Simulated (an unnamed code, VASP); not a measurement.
# MoSe2: VASP beside the unnamed code

One calculation is typed for both programs; each brings its own data sets. How far apart do they land? The structure shown is the end of the unnamed-code relaxation below.

Main program and level: unnamed code; plane waves, with VASP 6.6.1 beside it; PBE with D3(BJ).

**1. Starting point**

The structure is hexagonal, space group P6_3/mmc (No. 194). The conventional cell has a = 3.178 Å, b = 3.178 Å, c = 12.894 Å, α = 90.00°, β = 90.00°, γ = 120.00°. Mo has 6 Se at 2.51 Å nearest. Nearest to Se lie 3 Mo at 2.51 Å. Farther neighbours and most contacts between anions are not listed.

**2. The unnamed code: relaxation, PBE with D3(BJ)**

The unnamed code runs on its PAW soft_1 files.

This run makes the geometry at which the two programs are then compared.

The input, input.yaml:

```yaml
crystal:
  lattice:
    - [3.17835923, 0.0, 0.0]
    - [-1.589179615, 2.7525398355, 0.0]
    - [0.0, 0.0, 12.962241846]
  atoms:
    - { symbol: Mo, position: [0.3333333, 0.6666667, 0.25] }
    - { symbol: Mo, position: [0.6666667, 0.3333333, 0.75] }
    - { symbol: Se, position: [0.3333333, 0.6666667, 0.6185384] }
    - { symbol: Se, position: [0.6666667, 0.3333333, 0.1185384] }
    - { symbol: Se, position: [0.3333333, 0.6666667, 0.8814616] }
    - { symbol: Se, position: [0.6666667, 0.3333333, 0.3814616] }
kpoints:
  mp_grid: { grid: [10, 10, 3] }
scf:
  occupations: { method: fermi_dirac, width: 0.02 }
hamiltonian:
  xc: pbe
  pseudopotentials: { kind: paw, paw: { folder: soft_1 } }
  dispersion: d3bj
basis:
  ecutwfc: 600
output:
  forces: true
  stress: true
relax:
  f_tol: 0.005
  max_steps: 70
  cell: { stress_tol: 0.02, p_target: 0, fix: [a, b, alpha, beta, gamma] }
```

Command:

```bash
$ dft run input.yaml --threads 4 --pin off --max-ram 10240MiB --backend cpu --events-out ev --progress --plain --runs-dir out
```

Numbers of over 12 decimals in the logs are rounded to 6 here.

The log of the run:

```text
Engine: dft, x86_64-unknown-linux-gnu
Pseudopotentials: kind: paw
Pseudopotential: Mo, paw, valence charge 14, recommended cutoff 420 eV (normal), soft_1/Mo.paw
Pseudopotential: Se, paw, valence charge 16, recommended cutoff 420 eV (normal), soft_1/Se.paw
Functional definition: PBE
  parameter kappa = 0.804
  parameter beta = 0.066725
  exchange = pbe_x(kappa = kappa, mu = beta*pi^2/3)
  correlation = pbe_c(beta = beta)
Crystal: 6 atoms, lattice volume = 113.401 Å³
Basis set: ecut = 600 eV, 3795 PW (Γ), exchange–correlation on 54×54×216 points (8 copies of the dense FFT grid, shifted against one another)
Bands: 56, of which v1, the nominal top of the filled ones, is band 46 counted from 1 (45 counted from 0)
Symmetry: 24 space group operations
Space group: P63/mmc (ITA 194), of the structure as read, at distance tolerance 4.8e-5 Å
k-points: 28 of 300
Non-local potential: Mo, projectors of the file, l = 0: 3, l = 1: 2, l = 2: 2, l = 3: 1
Non-local potential: Se, projectors of the file, l = 0: 2, l = 1: 2, l = 2: 3, l = 3: 1
PAW form: soft (Blöchl's): semilocal exchange-correlation on the pseudo side does not see the compensation charge
PAW one-centre angular grid: Mo, 590 points (default); XC on 64 Gauss nodes
PAW one-centre angular grid: Se, 590 points (default); XC on 64 Gauss nodes
Initial density: superposition of atomic densities (chi_scale 0.1, normalization cell, long waves kept (reshape's long-wave potential 0.10 eV rms))
Initial wavefunctions: pseudopotential atomic-orbital guess
Functional: x = pbe(κ = 0.804, μ = 0.219515), c = pbe(β = 0.066725)
SCF iter   1: F=—  HF=-31796.930900 eV  |F-HF|=—  |Δ(HF+E_count)|=         —  Δρ=4.47e-2  dr2=8.43e0  ethr=3.10e-3  ⟨swp⟩=6.3  Hψ=5615  notcnv=0  defer=1
preconditioner: auto → Resta (q_TF=auto, 2.635 Å⁻¹)  ε∞=6.4  [insulator: Δε(μ)=0.799 eV  Ē_g=8.967 eV  σ=0.020 eV  W_gap=1.00  n_scr=40 (ndim 8)  ℏωp=20.9 eV  f_vac=0.011  D(μ)=0.00/eV (n_scr^D=0)  ε∞_Penn≈6.4]
SCF iter   2: F=—  HF=-31795.613368 eV  |F-HF|=—  |Δ(HF+E_count)|=    1.32e0  Δρ=3.02e-2  dr2=1.62e0  ethr=3.10e-3  ⟨swp⟩=2.8  Hψ=2289  notcnv=0  defer=56
SCF iter   3: F=—  HF=-31795.254097 eV  |F-HF|=—  |Δ(HF+E_count)|=   3.59e-1  Δρ=1.55e-2  dr2=1.02e0  ethr=1.76e-3  ⟨swp⟩=2.4  Hψ=2437  notcnv=0  defer=56
SCF iter   4: F=—  HF=-31795.126821 eV  |F-HF|=—  |Δ(HF+E_count)|=   1.27e-1  Δρ=4.19e-3  dr2=2.15e-2  ethr=1.11e-3  ⟨swp⟩=2.2  Hψ=2052  notcnv=0  defer=56
SCF iter   5: F=—  HF=-31795.128484 eV  |F-HF|=—  |Δ(HF+E_count)|=   1.66e-3  Δρ=9.99e-4  dr2=3.36e-3  ethr=2.33e-5  ⟨swp⟩=2.6  Hψ=2750  notcnv=0  defer=56
SCF iter   6: F=—  HF=-31795.128489 eV  |F-HF|=—  |Δ(HF+E_count)|=   5.07e-6  Δρ=5.71e-4  dr2=4.86e-4  ethr=3.65e-6  ⟨swp⟩=2.0  Hψ=2920  notcnv=0  defer=56
SCF iter   7: F=—  HF=-31795.128813 eV  |F-HF|=—  |Δ(HF+E_count)|=   3.24e-4  Δρ=1.81e-4  dr2=1.34e-4  ethr=5.28e-7  ⟨swp⟩=2.0  Hψ=2060  notcnv=0  defer=56
SCF iter   8: F=—  HF=-31795.128814 eV  |F-HF|=—  |Δ(HF+E_count)|=   1.02e-6  Δρ=6.04e-5  dr2=4.03e-6  ethr=1.45e-7  ⟨swp⟩=2.0  Hψ=1890  notcnv=0  defer=56
SCF iter   9: F=—  HF=-31795.128917 eV  |F-HF|=—  |Δ(HF+E_count)|=   1.03e-4  Δρ=1.27e-5  dr2=1.27e-7  ethr=4.38e-9  ⟨swp⟩=2.0  Hψ=2016  notcnv=0  defer=56
SCF iter  10: F=-31795.128918 eV  HF=-31795.128918 eV  |F-HF|=1.32e-8  |Δ(HF+E_count)|=   2.09e-7  Δρ=4.01e-6  dr2=1.32e-8  ethr=1.09e-10  ⟨swp⟩=4.5  Hψ=4742  notcnv=0
SCF 1 converged in 10 iterations: F = -31795.128918 eV  dr2 = 1.32e-8
  greatest PAW one-centre occupation: 1.000 electrons in one spin orbital (limit 2), on the Se atom at site 4 (counted from 0), in its partial waves of l = 2
relax step   1: F+E_penalty+E_count = -31795.12891754 eV  Δ(F+E_penalty+E_count) = +0.000e0 eV  max|allowed force component| = 1.342e-1 eV/Å  Δτ_max = 0.0000 Å  P = +5.433 GPa  Ω = 113.401 Å³  fix = [a, b, alpha, beta, gamma]  reactions: a +7.756, b +7.756 GPa  (10 SCF iters, dr2 threshold 1.00e-7 eV, accepted)
[...]
relax step   2: F+E_penalty+E_count = -31795.12666243 eV  Δ(F+E_penalty+E_count) = +2.255e-3 eV  max|allowed force component| = 1.652e-1 eV/Å  Δτ_max = 0.0387 Å  P = +4.490 GPa  Ω = 111.798 Å³  energy of the carried Pulay correction = +2.339e-5 eV  fix = [a, b, alpha, beta, gamma]  (7 SCF iters, dr2 threshold 6.00e-7 eV, rejected (line search))
[...]
relax step   3: F+E_penalty+E_count = -31795.13169468 eV  Δ(F+E_penalty+E_count) = -2.777e-3 eV  max|allowed force component| = 2.255e-4 eV/Å  Δτ_max = 0.0157 Å  P = +4.949 GPa  Ω = 112.802 Å³  energy of the carried Pulay correction = +8.712e-6 eV  fix = [a, b, alpha, beta, gamma]  reactions: a +7.431, b +7.431 GPa  (10 SCF iters, accepted)
[...]
relax step   4: F+E_penalty+E_count = -31795.13168475 eV  Δ(F+E_penalty+E_count) = +9.930e-6 eV  max|allowed force component| = 2.264e-4 eV/Å  Δτ_max = 0.0000 Å  P = +4.949 GPa  Ω = 112.802 Å³  fix = [a, b, alpha, beta, gamma]  reactions: a +7.431, b +7.431 GPa  stress off target by 1.53e-2 GPa on what of the cell is left free  SCF on the basis re-selected at this cell (its energy is not comparable with the rows above)  (5 SCF iters)
basis re-selected at this cell: Δ(F+E_penalty+E_count) = +9.930e-6 eV, ΔP = -0.000 GPa vs the last step (what re-selecting the basis moved, of the pressure what is left beyond the Pulay correction that the steps carried, after the strain that the cell walked since its last selection, with what the two solves' SCF thresholds leave and, on support functions, any second-order correction that the steps lacked; it is no m [...]
SCF converged after 5 iterations
Free energy (F): -31795.131685 eV
Harris-Foulkes:  -31795.131685 eV  (|F-HF|=7.28e-12)
Internal energy: -31795.131685 eV  (E = F + TS)
E sigma→0 (E₀):  -31795.131685 eV
Fermi energy:    13.504596 eV
--- Per-component energies (eV) ---
  E_band       = -1549.376161
  E_kinetic    = 1296.786381
  E_local      = -12044.719138  (includes V_loc(G=0)·N_el)
  E_nonlocal   = -1119.661570
  E_hartree    = 6098.712678
  E_xc         = -697.806972
  E_vxc        = -807.740423  (∫ρ·V_xc dr)
  E_paw        = -14943.911656  (= ΣΔE_a)
  E_vpaw       = -1071.466744  (= ΣTr[D̂ρ^β])
  E_aug_tail   = 0.000013  (compensation charges beyond the density's cutoff)
  E_ewald      = -10381.510942
  E_disp       = -3.020479  (pairwise vdW)
  E_smearing   = -0.000000  (= −TS)
  E_closure    = -0.000000  (closes the sum)
  Σ components = -31795.131685   (vs F -31795.131685, Δ=0.00e0)
--- Forces (eV/Å), atoms counted from 1 ---
  atom   1  Mo     0.00000000     0.00000000     0.00000000
  atom   2  Mo    -0.00000000    -0.00000000     0.00000000
  atom   3  Se     0.00000000     0.00000000    -0.00022637
  atom   4  Se     0.00000000     0.00000000    -0.00022637
  atom   5  Se     0.00000000     0.00000000     0.00022637
  atom   6  Se     0.00000000    -0.00000000     0.00022637
  max |Σ_I F_I| component: 1.62e-17 eV/Å
--- Stress (GPa, compression-positive) ---
        7.431172       0.000000       0.000000
        0.000000       7.431172       0.000000
        0.000000       0.000000      -0.015339
  P = ⅓ Tr σ = 4.9490 GPa (49.490 kbar)
--- Relaxed structure (3 steps of the walk, 2 accepted, 1 SCFs on fresh bases) ---
  F+E_penalty+E_count = -31795.13168475 eV   max|allowed force component| = 2.264e-4 eV/Å   (the final SCF, on the basis selected at the relaxed cell)
  cell:  # Å, volume = 112.8015 Å³
    - [3.178359, 0, 0.0]
    - [-1.589180, 2.752540, 0.0]
    - [0.0, 0.0, 12.893721]
  atoms:
    - { symbol: Mo, position: [0.333333, 0.666667, 0.250000] }
    - { symbol: Mo, position: [0.666667, 0.333333, 0.750000] }
    - { symbol: Se, position: [0.333333, 0.666667, 0.617330] }
    - { symbol: Se, position: [0.666667, 0.333333, 0.117330] }
    - { symbol: Se, position: [0.333333, 0.666667, 0.882670] }
    - { symbol: Se, position: [0.666667, 0.333333, 0.382670] }
```

Together with a second run for the bands (not shown), it took 14 s on 4 threads of Intel Xeon Platinum 8488C (Sapphire Rapids), shared host.

**3. VASP: single point, PBE with D3(BJ), pair 1**

The same cell, functional, mesh and smearing now go to VASP, with its own data sets.

Lines of VASP's logs that name or quote its potential files are left out.

The input, INCAR:

```
SYSTEM = MoSe2
PREC = Accurate
ENCUT = 500
EDIFF = 1E-06
NELM = 120
ISMEAR = -1
SIGMA = 0.02
LREAL = .FALSE.
ALGO = Normal
GGA = PE
IVDW = 12
NBANDS = 32
LASPH = .TRUE.
LORBIT = 11
LWAVE = .FALSE.
LCHARG = .FALSE.
ISIF = 2
GGA_COMPAT = .FALSE.
EFERMI = MIDGAP
KPAR = 2
```

The input, POSCAR:

```
MoSe2
1.0
    3.1783592300      0.0000000000      0.0000000000
   -1.5891796150      2.7525398355      0.0000000000
    0.0000000000      0.0000000000     12.8937214890
Mo Se
2 4
Direct
    0.3333333333      0.6666666667      0.2500000000
    0.6666666667      0.3333333333      0.7500000000
    0.3333333333      0.6666666667      0.6173301178
    0.6666666667      0.3333333333      0.1173301178
    0.3333333333      0.6666666667      0.8826698822
    0.6666666667      0.3333333333      0.3826698822
```

The input, KPOINTS:

```
Automatic mesh
0
Gamma
10 10 3
0 0 0
```

Potentials, in the order of the species: Mo_sv and Se (PBE family, release 64).

Command:

```bash
$ mpirun -np 2 vasp_std
```

The log of the run:

```text
[banner, memory and clock lines left out]
running    2 mpi-ranks, on    1 nodes
 distrk:  each k-point on    1 cores,    2 groups
 distr:  one band on    1 cores,    1 groups

 POSCAR found type information on POSCAR MoSe
 POSCAR found :  2 types and       6 ions
 LDA part: xc-table for (Slater+PW92), standard interpolation
 POSCAR, INCAR and KPOINTS ok, starting setup
 FFT: planning ... GRIDC
 FFT: planning ... GRID_SOFT
 FFT: planning ... GRID
 WAVECAR not read
 entering main loop
       N       E                     dE             d eps       ncg     rms          rms(c)
DAV:   1     0.436526151489E+03    0.43653E+03   -0.28702E+04  2024   0.149E+03
DAV:   2    -0.172723063805E+02   -0.45380E+03   -0.44246E+03  2216   0.377E+02
DAV:   3    -0.408245381743E+02   -0.23552E+02   -0.23306E+02  2296   0.736E+01
DAV:   4    -0.412630196501E+02   -0.43848E+00   -0.43747E+00  2184   0.963E+00
DAV:   5    -0.412709438421E+02   -0.79242E-02   -0.79212E-02  2360   0.119E+00    0.271E+01
DAV:   6    -0.401013334582E+02    0.11696E+01   -0.11140E+01  1952   0.181E+01    0.792E+00
DAV:   7    -0.399009202363E+02    0.20041E+00   -0.82910E+00  1920   0.130E+01    0.706E+00
DAV:   8    -0.394983434799E+02    0.40258E+00   -0.16500E+00  2096   0.660E+00    0.185E+00
DAV:   9    -0.395053671192E+02   -0.70236E-02   -0.13194E-01  2216   0.178E+00    0.111E+00
DAV:  10    -0.394999810972E+02    0.53860E-02   -0.31062E-02  2160   0.105E+00    0.132E-01
DAV:  11    -0.395001921023E+02   -0.21101E-03   -0.11470E-03  2264   0.176E-01    0.515E-02
DAV:  12    -0.395001743287E+02    0.17774E-04   -0.23385E-04  2208   0.885E-02    0.217E-02
DAV:  13    -0.395001880004E+02   -0.13672E-04   -0.37357E-05  2152   0.306E-02    0.127E-02
DAV:  14    -0.395001886125E+02   -0.61201E-06   -0.77451E-06  2096   0.135E-02
   1 F= -.42519910E+02 E0= -.42519910E+02  d E =-.901550E-11
```

Parts of OUTCAR (step 3):

```text
ion  position               nearest neighbor table
   1  0.333  0.667  0.250-   4 2.51   6 2.51   4 2.51   6 2.51   4 2.51   6 2.51
   2  0.667  0.333  0.750-   3 2.51   5 2.51   3 2.51   5 2.51   3 2.51   5 2.51
   3  0.333  0.667  0.617-   2 2.51   2 2.51   2 2.51
   4  0.667  0.333  0.117-   1 2.51   1 2.51   1 2.51
   5  0.333  0.667  0.883-   2 2.51   2 2.51   2 2.51
   6  0.667  0.333  0.383-   1 2.51   1 2.51   1 2.51

  LATTYP: Found a hexagonal cell.
 ALAT       =     3.1783592300
 C/A-ratio  =     4.0567225276

 Subroutine GETGRP returns: Found 24 space group operations
 (whereof 12 operations were pure point group operations)

The static configuration has the point symmetry D_3d.
 The point group associated with its full space group is D_6h.

 Found     28 irreducible k-points:

   k-points           NKPTS =     28   k-points in BZ     NKDIM =     28   number of bands    NBANDS=     32

   dimension x,y,z NGX =    24 NGY =   24 NGZ =   96
   dimension x,y,z NGXF=    48 NGYF=   48 NGZF=  192

   ENCUT  =  500.0 eV  36.75 Ry    6.06 a.u.   5.79  5.79 23.51*2*pi/ulx,y,z

   NELECT =      52.0000    total number of electrons

 k-points in reciprocal lattice and weights: Automatic mesh
   0.00000000  0.00000000  0.00000000       0.003
   0.10000000  0.00000000  0.00000000       0.020
   0.20000000  0.00000000  0.00000000       0.020
   0.30000000  0.00000000  0.00000000       0.020
   0.40000000  0.00000000  0.00000000       0.020
   0.50000000  0.00000000  0.00000000       0.010
   0.10000000  0.10000000  0.00000000       0.020
   0.20000000  0.10000000  0.00000000       0.040
   0.30000000  0.10000000  0.00000000       0.040
[...]
0.40000000  0.20000000  0.33333333       0.040
   0.30000000  0.30000000  0.33333333       0.040

 average (electrostatic) potential at core
       1 -74.5326       2 -74.5326       3 -51.2693       4 -51.2693       5 -51.2693
       6 -51.2693

 E-fermi :   7.4602

 k-point     1 :       0.0000    0.0000    0.0000
  band No.  band energies     occupation
    ...
     22       6.0266      2.00000
     23       6.0787      2.00000
     24       6.0787      2.00000
     25       6.2498      2.00000
     26       7.0283      2.00000
     27      10.0619      0.00000
     28      10.0619      0.00000
     29      10.1556      0.00000
     30      10.1557      0.00000
     31      10.1607      0.00000
    ...

 k-point     2 :       0.1000    0.0000    0.0000
  band No.  band energies     occupation
    ...
     22       5.7702      2.00000
     23       5.8338      2.00000
     24       5.9651      2.00000
     25       6.6151      2.00000
     26       6.8447      2.00000
     27       9.6118      0.00000
     28       9.7264      0.00000
     29       9.7475      0.00000
     30       9.7519      0.00000
     31       9.9005      0.00000
    ...

 k-point     3 :       0.2000    0.0000    0.0000
  band No.  band energies     occupation
    ...
     22       5.5436      2.00000
     23       5.6064      2.00000
     24       5.8328      2.00000
     25       6.1639      2.00000
     26       6.2542      2.00000
     27       8.5738      0.00000
     28       9.2568      0.00000
     29       9.3543      0.00000
     30       9.4034      0.00000
     31       9.7278      0.00000
    ...

 Edisp (eV)   -3.01972

  Total       5.44357     5.44357     0.28462     0.00000     0.00000     0.00000
  in kB      77.31783    77.31783     4.04265     0.00000     0.00000     0.00000
  external pressure =       52.89 kB  Pullay stress =        0.00 kB

  energy-cutoff  :      500.00
  volume of cell :      112.80
      direct lattice vectors                 reciprocal lattice vectors
     3.178359230  0.000000000  0.000000000     0.314627746  0.181650414  0.000000000
    -1.589179615  2.752539835  0.000000000     0.000000000  0.363300828  0.000000000
     0.000000000  0.000000000 12.893721489     0.000000000  0.000000000  0.077557127

 POSITION                                       TOTAL-FORCE (eV/Angst)
 -----------------------------------------------------------------------------------
     -0.00000      1.83503      3.22343         0.000000      0.000000     -0.000000
      1.58918      0.91751      9.67029        -0.000000     -0.000000     -0.000000
     -0.00000      1.83503      7.95968        -0.000000     -0.000000     -0.042680
      1.58918      0.91751      1.51282        -0.000000      0.000000     -0.042680
     -0.00000      1.83503     11.38090        -0.000000     -0.000000      0.042680
      1.58918      0.91751      4.93404        -0.000000      0.000000      0.042680
 -----------------------------------------------------------------------------------
    total drift:                               -0.000000      0.000000     -0.000000

  FREE ENERGIE OF THE ION-ELECTRON SYSTEM (eV)
  ---------------------------------------------------
  free  energy   TOTEN  =       -42.5199101451 eV

  energy  without entropy=      -42.5199101451  energy(sigma->0) =      -42.51991015

 total charge
# of ion       s       p       d       tot
------------------------------------------
    1        2.282   6.202   4.010  12.494
    2        2.282   6.202   4.010  12.494
    3        1.483   2.342   0.072   3.897
    4        1.483   2.342   0.072   3.897
    5        1.483   2.342   0.072   3.897
    6        1.483   2.342   0.072   3.897
--------------------------------------------------
tot         10.496  21.772   8.307  40.575

[... 3 further parts left out ...]
```

The run ends at a pressure of 5.29 GPa, with forces up to 0.043 eV/Å.

**4. Differences**

Known differences besides the potentials themselves: the data sets hold 92 valence electrons in the unnamed code (on its PAW soft_1 files) and 52 in VASP; the cutoff is 600 eV in the unnamed code and 500 eV in VASP; the unnamed code's pressure holds a Pulay correction, VASP's none. Total energies have different zeros and are not compared.

Compared:

| quantity | unnamed code | VASP | difference |
| --- | --- | --- | --- |
| pressure (GPa) | 4.95 | 5.29 | -0.34 |
| gap on the k mesh (eV) | 0.868 | 0.864 | +0.005 |

Forces (eV/Å; atoms numbered as in POSCAR):

| atom | unnamed code x, y, z | VASP x, y, z |
| --- | --- | --- |
| Mo1 | 0.000, 0.000, 0.000 | 0.000, 0.000, 0.000 |
| Mo2 | 0.000, 0.000, 0.000 | 0.000, 0.000, 0.000 |
| Se3 | 0.000, 0.000, 0.000 | 0.000, 0.000, -0.043 |
| Se4 | 0.000, 0.000, 0.000 | 0.000, 0.000, -0.043 |
| Se5 | 0.000, 0.000, 0.000 | 0.000, 0.000, 0.043 |
| Se6 | 0.000, 0.000, 0.000 | 0.000, 0.000, 0.043 |

The forces differ by 20 meV/Å r.m.s., where the r.m.s. force is 0.000 eV/Å in the unnamed code and 0.020 eV/Å in VASP: the atoms lie near their places of rest in the unnamed code, so a percentage would say little (all taken over all components). A gap on the mesh is an upper bound, since the band edges may lie between its points.

**5. The unnamed code: relaxation, PBE with D3(BJ)**

This run makes the geometry at which the two programs are then compared. The cell compared in this pair holds 114.63 Å³, against 112.80 Å³ for the pair before.

The structure compared here is the end of the unnamed-code relaxation.

input.yaml: that of step 2 with these lines changed.

```diff
@@ -2,5 +2,5 @@
   lattice:
-    - [3.17835923, 0.0, 0.0]
-    - [-1.589179615, 2.7525398355, 0.0]
-    - [0.0, 0.0, 12.962241846]
+    - [3.21112582, 0.0, 0.0]
+    - [-1.60556291, 2.7809165349, 0.0]
+    - [0.0, 0.0, 12.885843564]
   atoms:
```

Command:

```bash
$ dft run input.yaml --threads 4 --pin off --max-ram 10240MiB --backend cpu --events-out ev --progress --plain --runs-dir out
```

The log of the run:

```text
[...]
Crystal: 6 atoms, lattice volume = 115.069 Å³
Basis set: ecut = 600 eV, 3819 PW (Γ), exchange–correlation on 54×54×216 points (8 copies of the dense FFT grid, shifted against one another)
Bands: 56, of which v1, the nominal top of the filled ones, is band 46 counted from 1 (45 counted from 0)
Symmetry: 24 space group operations
[...]
k-points: 28 of 300
[...]
cell:  # Å, volume = 114.6321 Å³
    - [3.211126, 0, 0]
    - [-1.605563, 2.780917, 0]
    - [0, 0, 12.836924]
  atoms:
    - { symbol: Mo, position: [0.333333, 0.666667, 0.25] }
    - { symbol: Mo, position: [0.666667, 0.333333, 0.750000] }
    - { symbol: Se, position: [0.333333, 0.666667, 0.617719] }
    - { symbol: Se, position: [0.666667, 0.333333, 0.117719] }
    - { symbol: Se, position: [0.333333, 0.666667, 0.882281] }
    - { symbol: Se, position: [0.666667, 0.333333, 0.382281] }
[key lines of the parts left out:]
SCF converged after 4 iterations
Free energy (F): -31795.220282 eV
Fermi energy:    13.295593 eV
P = ⅓ Tr σ = 3.1776 GPa (31.776 kbar)
```

Together with a second run for the bands (not shown), it took 14 s on 4 threads of Intel Xeon Platinum 8488C (Sapphire Rapids), shared host.

(Part 1 of 2 ends here.)

[Lines on the potential files, build, host, timing and source positions are cut from VASP's logs without a mark.]

[Logs are printed without paths, hosts, clocks, repeated set-up lines and the standing remarks that a program may print on its own settings, such as how far it seeks lower states.]

[Hosts, paths, dates, database ids (printed as entryN), source tags and the programs' standing remarks are cut or masked in the printed files.]

[VASP runs that did not converge can be left out without a line of their own.]
